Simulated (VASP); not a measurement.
# Mg2Zn (P6_3/mmc) in VASP: settings compared

Aim: see how the results for Mg2Zn move with the level of theory and the settings. Levels: PBEsol, BLYP, r2SCAN. Tasks: single point.

All numbers are computed with VASP 6.6.1; they aren't measurements. Logs are shortened: lines on timing, memory, paths and dates and some standing lists are left out, and cuts for length are marked.

**1. The cell of the first run**

It takes space group P6_3/mmc (No. 194, hexagonal). Conventional cell: a = 3.088 Å, b = 3.088 Å, c = 14.527 Å, α = 90.00°, β = 90.00°, γ = 120.00°. Within 3.8 Å of Mg (site symmetry 3m) lie 3 Zn at 2.91 Å and 9 Mg at 3.09 to 3.21 Å. Zn (site symmetry -6m2) has 6 Mg at 2.91 Å and 6 Zn at 3.09 Å within 3.8 Å.

**2. Single point, PBEsol**

The input, INCAR:

```
ALGO     = Normal         # electronic algorithm
EDIFF    = 1E-7           # SCF threshold, eV
ENCUT    = 520            # plane-wave cutoff, eV
GGA      = PS             # functional
ISIF     = 2              # what is computed and relaxed
ISMEAR   = -1             # smearing method
LASPH    = True           # aspherical terms in the spheres
LCHARG   = False          # write CHGCAR
LREAL    = False          # projectors in reciprocal space
LWAVE    = False          # write WAVECAR
NBANDS   = 25             # bands
NELM     = 80             # most SCF steps
PREC     = Accurate       # precision mode
SIGMA    = 0.15           # smearing width, eV
```

The input, KPOINTS:

```
k-points
0
Gamma
  9 9 2
```

The input, POSCAR:

```
Mg2Zn
1.0
    3.0882000000      0.0000000000      0.0000000000
   -1.5441000000      2.6744600000      0.0000000000
    0.0000000000      0.0000000000     14.5265510000
Mg Zn
4 2
Direct
    0.3333333333      0.6666666667      0.4081770000
    0.3333333333      0.6666666667      0.0918230000
    0.6666666667      0.3333333333      0.9081770000
    0.6666666667      0.3333333333      0.5918230000
    0.6666666667      0.3333333333      0.2500000000
    0.3333333333      0.6666666667      0.7500000000
```

Potentials or basis: VASP PAW PBE potentials, release 64 (Mg, Zn).

Run with:

```sh
cat potpaw_PBE.64/Mg/POTCAR potpaw_PBE.64/Zn/POTCAR > POTCAR
mpirun -np 1 vasp_std > vasp.out
```

OUTCAR:

```text
EDIFF = 1E-7
   ENCUT = 520
   GGA = PS
   ISIF = 2
   ISMEAR = -1
   LASPH = True
   LREAL = False
   NELM = 80
   PREC = Accurate

 ion  position               nearest neighbor table
   1  0.333  0.667  0.408-   5 2.91   5 2.91   5 2.91   4 3.21   4 3.21   4 3.21
   2  0.333  0.667  0.092-   5 2.91   5 2.91   5 2.91   3 3.21   3 3.21   3 3.21
   3  0.667  0.333  0.908-   6 2.91   6 2.91   6 2.91   2 3.21   2 3.21   2 3.21
   4  0.667  0.333  0.592-   6 2.91   6 2.91   6 2.91   1 3.21   1 3.21   1 3.21
   5  0.667  0.333  0.250-   1 2.91   2 2.91   1 2.91   2 2.91   1 2.91   2 2.91
   6  0.333  0.667  0.750-   3 2.91   4 2.91   3 2.91   4 2.91   3 2.91   4 2.91

  LATTYP: Found a hexagonal cell.
 ALAT       =     3.0882000000
 C/A-ratio  =     4.7038893206

  Lattice vectors:

 A1 = (   3.0882000000,   0.0000000000,   0.0000000000)
 A2 = (  -1.5441000000,   2.6744600000,   0.0000000000)
 A3 = (   0.0000000000,   0.0000000000,  14.5265510000)

Analysis of symmetry for initial positions (statically):
=====================================================================
 Subroutine PRICEL returns:
 Original cell was already a primitive cell.

 Routine SETGRP: Setting up the symmetry group for a
 hexagonal supercell.

 Subroutine GETGRP returns: Found 24 space group operations
 (whereof 12 operations were pure point group operations)
 out of a pool of 24 trial point group operations.

The static configuration has the point symmetry D_3d.
 The point group associated with its full space group is D_6h.

Analysis of symmetry for dynamics (positions and initial velocities):
=====================================================================
 Subroutine PRICEL returns:
 Original cell was already a primitive cell.

 Routine SETGRP: Setting up the symmetry group for a
 hexagonal supercell.

 Subroutine GETGRP returns: Found 24 space group operations
 (whereof 12 operations were pure point group operations)
 out of a pool of 24 trial point group operations.

The dynamic configuration has the point symmetry D_3d.
 The point group associated with its full space group is D_6h.

 Subroutine INISYM returns: Found 24 space group operations
 (whereof 12 operations are pure point group operations),
 and found     1 'primitive' translations

----------------------------------------------------------------------------------------

                                     Primitive cell

  volume of cell :     119.9787

  direct lattice vectors                    reciprocal lattice vectors
     3.088200000  0.000000000  0.000000000     0.323813225  0.186953628  0.000000000
    -1.544100000  2.674460000  0.000000000     0.000000000  0.373907256  0.000000000
     0.000000000  0.000000000 14.526551000     0.000000000  0.000000000  0.068839465

  length of vectors
     3.088200000  3.088200301 14.526551000     0.373907293  0.373907256  0.068839465

  position of ions in fractional coordinates (direct lattice)
     0.333333333  0.666666667  0.408177000
     0.333333333  0.666666667  0.091823000
     0.666666667  0.333333333  0.908177000
     0.666666667  0.333333333  0.591823000
     0.666666667  0.333333333  0.250000000
     0.333333333  0.666666667  0.750000000

  ion indices of the primitive-cell ions
   primitive index   ion index
                 1           1
                 2           2
                 3           3
                 4           4
                 5           5
                 6           6

----------------------------------------------------------------------------------------

 KPOINTS: k-points

Automatic generation of k-mesh.
 Grid dimensions read from file:
 generate k-points for:    9    9    2

 Generating k-lattice:

  Cartesian coordinates                     Fractional coordinates (reciprocal lattice)
     0.035979247  0.020772625  0.000000000     0.111111111  0.000000000  0.000000000
     0.000000000  0.041545251  0.000000000     0.000000000  0.111111111  0.000000000
     0.000000000  0.000000000  0.034419733     0.000000000  0.000000000  0.500000000

  Length of vectors
     0.041545255  0.041545251  0.034419733

  Shift w.r.t. Gamma in fractional coordinates (k-lattice)
     0.000000000  0.000000000  0.000000000

 Subroutine IBZKPT returns following result:
 ===========================================

 Found     24 irreducible k-points:

 Following reciprocal coordinates:
            Coordinates               Weight
  0.000000  0.000000  0.000000      1.000000
  0.111111  0.000000  0.000000      6.000000
  0.222222 -0.000000  0.000000      6.000000
  0.333333  0.000000  0.000000      6.000000
  0.444444 -0.000000  0.000000      6.000000
  0.111111  0.111111  0.000000      6.000000
[... 16 lines left out ...]
  0.333333  0.222222  0.500000     12.000000
  0.333333  0.333333  0.500000      2.000000
   k-points           NKPTS =     24   k-points in BZ     NKDIM =     24   number of bands    NBANDS=     25
   number of dos      NEDOS =    301   number of ions     NIONS =      6
   total plane-waves  NPLWV =  62208
   dimension x,y,z NGX =    24 NGY =   24 NGZ =  108
   dimension x,y,z NGXF=    48 NGYF=   48 NGZF=  216
   ions per type =               4   2
   NGX,Y,Z   is equivalent  to a cutoff of  12.92, 12.92, 12.36 a.u.
   NGXF,Y,Z  is equivalent  to a cutoff of  25.84, 25.84, 24.72 a.u.
 SYSTEM =  unknown system
   PREC   = accura    normal or accurate (medium, high low for compatibility)
   ISTART =      0    job   : 0-new  1-cont  2-samecut
   ICHARG =      2    charge: 1-file 2-atom 10-const
   ISPIN  =      1    spin polarized calculation?
   LNONCOLLINEAR =      F non collinear calculations
   LSORBIT =      F    spin-orbit coupling
   LASPH  =      T    aspherical Exc in radial PAW
   ENCUT  =  520.0 eV  38.22 Ry    6.18 a.u.   5.74  5.74 27.01*2*pi/ulx,y,z
   NELM   =     80;   NELMIN=  2; NELMDL= -5     # of ELM steps
   EDIFF  = 0.1E-06   stopping-criterion for ELM
   LREAL  =      F    real-space projection
   EDIFFG = 0.1E-05   stopping-criterion for IOM
   NSW    =      0    number of steps for IOM
   IBRION =     -1    ionic relax: 0-MD 1-quasi-New 2-CG
   NFREE  =      0    steps in history (QN), initial steepest desc. (CG)
   ISIF   =      2    stress and relaxation
   ISYM   =      2    0-nonsym 1-usesym 2-fastsym
   POTIM  = 0.5000    time-step for ionic-motion
   TEBEG  =    0.0;   TEEND  =   0.0 temperature during run
   PSTRESS=    0.0 pullay stress
   NELECT =      32.0000    total number of electrons
   NUPDOWN=      -1.0000    fix difference up-down
   EMIN   =  10.00;   EMAX   =-10.00  energy-range for DOS
   EFERMI =   0.00;   METHOD = LEGACY
   ISMEAR =    -1;   SIGMA  =   0.15  broadening in eV -4-tet -1-fermi 0-gaus
   EFERMI_NEDOS =   21; number of points for ismear=-14 and -15
   IALGO  =     38    algorithm
   IMIX   =      4    mixing-type and parameters
     AMIX     =   0.40;   BMIX     =  1.00
     AMIX_MAG =   1.60;   BMIX_MAG =  1.00
  volume/ion in A,a.u.               =      20.00       134.94
  Fermi-wavevector in a.u.,A,eV,Ry     =   1.053797  1.991387 15.109098  1.110487
  Thomas-Fermi vector in A             =   2.188932
   LORBIT       =      0    0 simple, 1 ext, 2 COOP (PROOUT), +10 PAW based schemes
   GGA     = PS    functional components
   LHFCALC =     F    Hartree Fock is set to
   AEXX    =    0.0000 exact exchange contribution
   IVDW    =     0    specifies the selected vdW correction
   LEPSILON=     F    determine dielectric tensor
   LRPA    =     F    only Hartree local field effects (RPA)
 non-spin polarized calculation
  energy-cutoff  :      520.00
  volume of cell :      119.98
 maximum number of plane-waves:      3254
 NGX is ok and might be reduce to    24
   NGX = 11   NGY = 11   NGZ = 55

 number of electron      32.0000046 magnetization

 Free energy of the ion-electron system (eV)
  ---------------------------------------------------
  ext. energy  EPLUGINS =         0.00000000
  ---------------------------------------------------
  free energy    TOTEN  =        -9.99396277 eV

  energy without entropy =       -9.80731099  energy(sigma->0) =       -9.90063688

 E-fermi :   2.6175     XC(G=0):  -9.4191

 val. band max:        2.5751107979   @ k =   0.3333   0.3333   0.0000
 cond. band min:       2.6761496872   @ k =   0.2222  -0.0000   0.0000
 fundamental gap:      0.1010388893
 Fermi energy:         2.6175242922

 k-point     1 :       0.0000    0.0000    0.0000
  band No.  band energies     occupation
      1      -5.3978      2.00000
      2      -5.1369      2.00000
      3      -4.7041      2.00000
      4      -4.6214      2.00000
      5      -4.4726      2.00000
      6      -4.4726      2.00000
[... 17 lines left out ...]
     24      13.7925      0.00000
     25      13.7925      0.00000

 k-point     2 :       0.1111    0.0000    0.0000
  band No.  band energies     occupation
      1      -5.1351      2.00000
      2      -4.8905      2.00000
      3      -4.6678      2.00000
      4      -4.5838      2.00000
      5      -4.4862      2.00000
      6      -4.4828      2.00000
[... 17 lines left out ...]
     24      12.5053      0.00000
     25      12.8878      0.00000

 k-point     3 :       0.2222   -0.0000    0.0000
  band No.  band energies     occupation
      1      -4.6548      2.00000
      2      -4.6463      2.00000
      3      -4.5720      2.00000
      4      -4.5212      2.00000
      5      -4.5152      2.00000
      6      -4.4986      2.00000
[... 17 lines left out ...]
     24      10.1403      0.00000
     25      11.1214      0.00000

 k-point     4 :       0.3333    0.0000    0.0000
  band No.  band energies     occupation
      1      -4.6951      2.00000
      2      -4.6942      2.00000
      3      -4.6095      2.00000
      4      -4.6026      2.00000
      5      -4.4758      2.00000
      6      -4.4630      2.00000
[... 17 lines left out ...]
     24       8.6612      0.00000
     25      10.1156      0.00000

 k-point     5 :       0.4444   -0.0000    0.0000
  band No.  band energies     occupation
      1      -4.7411      2.00000
      2      -4.7409      2.00000
      3      -4.6621      2.00000
      4      -4.6602      2.00000
      5      -4.4246      2.00000
      6      -4.4211      2.00000
[... 17 lines left out ...]
     24       7.8046      0.00000
     25       9.5944      0.00000

 k-point     6 :       0.1111    0.1111    0.0000
  band No.  band energies     occupation
      1      -4.6655      2.00000
      2      -4.6222      2.00000
      3      -4.6103      2.00000
      4      -4.5210      2.00000
      5      -4.5163      2.00000
      6      -4.4823      2.00000
[... 17 lines left out ...]
     24      10.2128      0.00000
     25      10.3130      0.00000
[... 393 lines left out ...]
 k-point    21 :       0.4444    0.1111    0.5000
  band No.  band energies     occupation
      1      -4.6970      2.00000
      2      -4.6970      2.00000
      3      -4.6521      2.00000
      4      -4.6521      2.00000
      5      -4.4148      2.00000
      6      -4.4148      2.00000
[... 17 lines left out ...]
     24       7.1610      0.00000
     25       8.6451      0.00000

 k-point    22 :       0.2222    0.2222    0.5000
  band No.  band energies     occupation
      1      -4.6006      2.00000
      2      -4.6006      2.00000
      3      -4.5602      2.00000
      4      -4.5602      2.00000
      5      -4.4802      2.00000
      6      -4.4802      2.00000
[... 17 lines left out ...]
     24       6.5529      0.00000
     25       7.1747      0.00000

 k-point    23 :       0.3333    0.2222    0.5000
  band No.  band energies     occupation
      1      -4.6081      2.00000
      2      -4.6081      2.00000
      3      -4.5685      2.00000
      4      -4.5685      2.00000
      5      -4.4656      2.00000
      6      -4.4656      2.00000
[... 17 lines left out ...]
     24       5.9182      0.00000
     25       6.8443      0.00000

 k-point    24 :       0.3333    0.3333    0.5000
  band No.  band energies     occupation
      1      -4.5518      2.00000
      2      -4.5518      2.00000
      3      -4.5403      2.00000
      4      -4.5403      2.00000
      5      -4.4496      2.00000
      6      -4.4496      2.00000
[... 17 lines left out ...]
     24       6.0725      0.00000
     25       6.2804      0.00000

------------------------ aborting loop because EDIFF is reached ----------------------------------------

  FORCE on cell =-STRESS in cart. coord.  units (eV):
  Direction    XX          YY          ZZ          XY          YZ          ZX
  --------------------------------------------------------------------------------------
  -------------------------------------------------------------------------------------
  Total       -0.3676190     -0.3676191     -2.2631974      0.0000000      0.0000000     -0.0000000
  in kB       -4.9091290     -4.9091303    -30.2224026      0.0000000      0.0000000     -0.0000000
  external PRESSURE =     -13.3468873 kB  Pullay stress =       0.0000000 kB

 VOLUME and BASIS-vectors are now :
 -----------------------------------------------------------------------------
  energy-cutoff  :      520.00
  volume of cell :      119.98
      direct lattice vectors                 reciprocal lattice vectors
     3.088200000  0.000000000  0.000000000     0.323813225  0.186953628  0.000000000
    -1.544100000  2.674460000  0.000000000     0.000000000  0.373907256  0.000000000
     0.000000000  0.000000000 14.526551000     0.000000000  0.000000000  0.068839465

 POSITION                                       TOTAL-FORCE (eV/Angst)
 -----------------------------------------------------------------------------------
     -0.00000      1.78297      5.92940         0.000000     -0.000000     -0.125062
     -0.00000      1.78297      1.33387         0.000000     -0.000000      0.125062
      1.54410      0.89149     13.19268         0.000000      0.000000     -0.125062
      1.54410      0.89149      8.59715         0.000000      0.000000      0.125062
      1.54410      0.89149      3.63164        -0.000000      0.000000      0.000000
     -0.00000      1.78297     10.89491         0.000000      0.000000      0.000000
 -----------------------------------------------------------------------------------
    total drift:                               -0.000000      0.000000      0.000000

  FREE ENERGIE OF THE ION-ELECTRON SYSTEM (eV)
  ---------------------------------------------------
  free  energy   TOTEN  =        -9.9939627652 eV

  energy  without entropy=       -9.8073109890  energy(sigma->0) =       -9.90063688
```

Run time: 28 s. Hardware: 1 thread of Intel Xeon 6975P-C (Granite Rapids), shared host; peak memory 0.26 GiB.

What came out:

```
Free energy            : -9.9940 eV
Pressure               : -1.3 GPa
Largest force          : 0.125 eV/Å
Band gap on the k mesh : zero (bands 16 and 17 overlap by 2.24 eV)
```

Forces on the atoms (eV/Å):
```
Mg   0.000  0.000 -0.125
Mg   0.000  0.000  0.125
Mg   0.000  0.000 -0.125
Mg   0.000  0.000  0.125
Zn   0.000  0.000  0.000
Zn   0.000  0.000  0.000
```

Levels at points of the mesh, in eV from the Fermi level:
| k point | band 13 | band 14 | band 15 | band 16 | band 17 | band 18 | band 19 | band 20 |
| --- | --- | --- | --- | --- | --- | --- | --- | --- |
| (0.00, 0.00, 0.00) | -6.53 | -4.83 | -4.74 | -1.64 | -0.88 | 3.15 | 3.97 | 8.81 |
| (0.00, 0.00, 0.50) | -5.97 | -5.97 | -3.22 | -3.22 | 1.00 | 1.00 | 6.38 | 6.38 |

Caveat: the PAW data sets were made with another functional, which shifts forces and pressure a little.

**3. Single point, BLYP**

The input, INCAR:

```
  PREC = Accurate
  ENCUT = 520
  EDIFF = 1E-6
  ISMEAR = -1
  SIGMA = 0.15
  LREAL = False
  LASPH = True
  NELM = 100
  ALGO = Normal
  ISIF = 2
  LWAVE = False
  LCHARG = False
  GGA = B5
  ALDAX = 1.0
  AGGAX = 1.0
  AGGAC = 1.0
  ALDAC = 0.0
  NBANDS = 25
```

The input, KPOINTS:

```
Automatic mesh
0
Gamma
  9 9 2
```

POSCAR is that of step 2.

Potentials or basis: VASP PAW PBE potentials, release 64 (Mg, Zn).

Run with:

```sh
cat potpaw_PBE.64/Mg/POTCAR potpaw_PBE.64/Zn/POTCAR > POTCAR
mpirun -np 1 vasp_std > vasp.out
```

Run time: 40 s. Hardware: 1 thread of Intel Xeon 6975P-C (Granite Rapids), shared host; peak memory 0.26 GiB.

The run converged. Its results:

- Free energy: -4.0119 eV
- Pressure: 1.9 GPa
- Largest force: 0.025 eV/Å
- Band gap on the k mesh: zero (bands 16 and 17 overlap by 2.37 eV)

Forces on the atoms (eV/Å):
```
Mg   0.000  0.000 -0.025
Mg   0.000  0.000  0.025
Mg   0.000  0.000 -0.025
Mg   0.000  0.000  0.025
Zn   0.000  0.000  0.000
Zn   0.000  0.000  0.000
```

Stress tensor (GPa, compression positive):
```
 2.87  0.00  0.00
 0.00  2.87  0.00
 0.00  0.00 -0.07
```

Levels at points of the mesh, in eV from the Fermi level:
| k point | band 14 | band 15 | band 16 | band 17 | band 18 | band 19 |
| --- | --- | --- | --- | --- | --- | --- |
| (0.00, 0.00, 0.00) | -4.84 | -4.73 | -1.57 | -0.97 | 3.12 | 3.97 |
| (0.00, 0.00, 0.50) | -5.97 | -3.21 | -3.21 | 0.98 | 0.98 | 6.37 |

Caveat: the PAW data sets were made with another functional, which shifts forces and pressure a little.

**4. Single point, r2SCAN**

POSCAR is that of step 3.

The input, INCAR.step1:

```
SYSTEM = Mg2Zn
PREC = Accurate ; ENCUT = 520
ISMEAR = -1 ; SIGMA = 0.15
LREAL = .FALSE. ; LASPH = .TRUE.
NELM = 80 ; NBANDS = 25
GGA = PE ; ALGO = Normal
EDIFF = 1E-4 ; LWAVE = .TRUE.
LCHARG = .FALSE.
```

The input, INCAR.step2:

```
SYSTEM = Mg2Zn
PREC = Accurate ; ENCUT = 520
EDIFF = 1E-6 ; ISMEAR = -1
SIGMA = 0.15 ; LREAL = .FALSE.
LASPH = .TRUE. ; NELM = 80
ALGO = Normal ; ISIF = 2
LWAVE = .FALSE. ; LCHARG = .FALSE.
METAGGA = R2SCAN ; LMIXTAU = .TRUE.
NBANDS = 25 ; ISTART = 1
```

The input, KPOINTS:

```
regular mesh
0
G
  9 9 2
  0 0 0
```

Run with:

```sh
cat potpaw_PBE.64/Mg/POTCAR potpaw_PBE.64/Zn/POTCAR > POTCAR
cp INCAR.step1 INCAR
mpirun -np 1 vasp_std > vasp.out
cp INCAR.step2 INCAR
mpirun -np 1 vasp_std > vasp.out
```

Wall time 2.1 min (1 thread of Intel Xeon 6975P-C (Granite Rapids), shared host); peak memory 0.28 GiB.

It converged, with:

```
Free energy            : -34.3215 eV
Pressure               : -1.3 GPa
Largest force          : 0.116 eV/Å
Band gap on the k mesh : zero (bands 16 and 17 overlap by 2.16 eV)
```

Forces on the atoms (eV/Å):
```
Mg   0.000  0.000 -0.116
Mg   0.000  0.000  0.116
Mg   0.000  0.000 -0.116
Mg   0.000  0.000  0.116
Zn   0.000  0.000  0.000
Zn   0.000  0.000  0.000
```

Stress tensor (GPa, compression positive):
```
-0.32  0.00  0.00
 0.00 -0.32  0.00
 0.00  0.00 -3.32
```

Levels at points of the mesh, in eV from the Fermi level:
```tsv
k point	band 12	band 13	band 14	band 15	band 16	band 17	band 18	band 19	band 20	band 21
(0.00, 0.00, 0.00)	-7.27	-6.95	-5.14	-5.02	-1.85	-0.80	3.38	4.26	9.40	10.93
(0.00, 0.00, 0.50)	-7.27	-6.34	-6.34	-3.42	-3.42	1.11	1.11	6.82	6.82	11.91
```

Caveat: the PAW data sets were made with another functional, which shifts forces and pressure a little.

**5. The runs side by side**

| level | gap on the mesh (eV) | pressure (GPa) | largest force (eV/Å) |
| --- | --- | --- | --- |
| PBEsol | none | -1.3 | 0.13 |
| BLYP | none | 1.9 | 0.02 |
| r2SCAN | none | -1.3 | 0.12 |

Alike in all rows: task single point; potentials or basis VASP PAW PBE potentials, release 64 (Mg, Zn); no spin polarisation; cell as given; k mesh 9 × 9 × 2; cutoff (eV) 520; smearing fermi-dirac 0.15 eV.

Every run on the cell as given and a fine mesh finds a metal. The pressure there spans -1.3 GPa (PBEsol) to 1.9 GPa (BLYP); a positive pressure means that this level wants a larger cell, a negative one a smaller.

Caveats: the PAW data sets were made with another functional, which shifts forces and pressure a little.

Absolute energies hang on the potentials; compare differences alone.
